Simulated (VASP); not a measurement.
Input of a VASP 6.6.1 run:

The input INCAR:

```
PREC = Accurate
ENCUT = 520
EDIFF = 1E-6
ISMEAR = -1
SIGMA = 0.05
LREAL = False
LASPH = True
NELM = 150
ALGO = Fast
ISIF = 2
LWAVE = False
LCHARG = True
ISPIN = 2
MAGMOM = 0 1
LORBIT = 11
LMAXMIX = 4
GGA = PE
LELF = True
LVHAR = True
NBANDS = 22
```

The input KPOINTS:

```
Automatic mesh
0
Gamma
  10 10 8
```

Contents of POSCAR:

```
ZnNi
1.0
    2.7356959201      0.0000000000      0.0000000000
    0.0000000000      2.7356959201      0.0000000000
    0.0000000000      0.0000000000      3.1924288803
Zn Ni
1 1
Direct
    0.5000000000      0.5000000000      0.5000000000
    0.0000000000      0.0000000000      0.0000000000
```

Potentials or basis: VASP PAW PBE potentials, release 64 (Zn, Ni).

Command:

```sh
$ cat potpaw_PBE.64/Zn/POTCAR potpaw_PBE.64/Ni/POTCAR > POTCAR
$ mpirun -np 1 vasp_std > vasp.out
```

Problem. Predict the pressure.

Solution. 2.2 GPa.

Problem. Estimate the net moment.

Solution. 0.00 μB per cell.

Problem. Estimate the band gap on the k mesh.

Solution. None (metal or under the smearing width).

Stress tensor (GPa, compression positive):
```
1.72 0.00 0.00
0.00 1.72 0.00
0.00 0.00 3.19
```

Cost: the PBE single point behind this (2 atoms in its input) took 35 s (wall time) on one MPI rank of Intel Xeon 6975P-C (Granite Rapids). The host was shared with other jobs, which can slow a run.
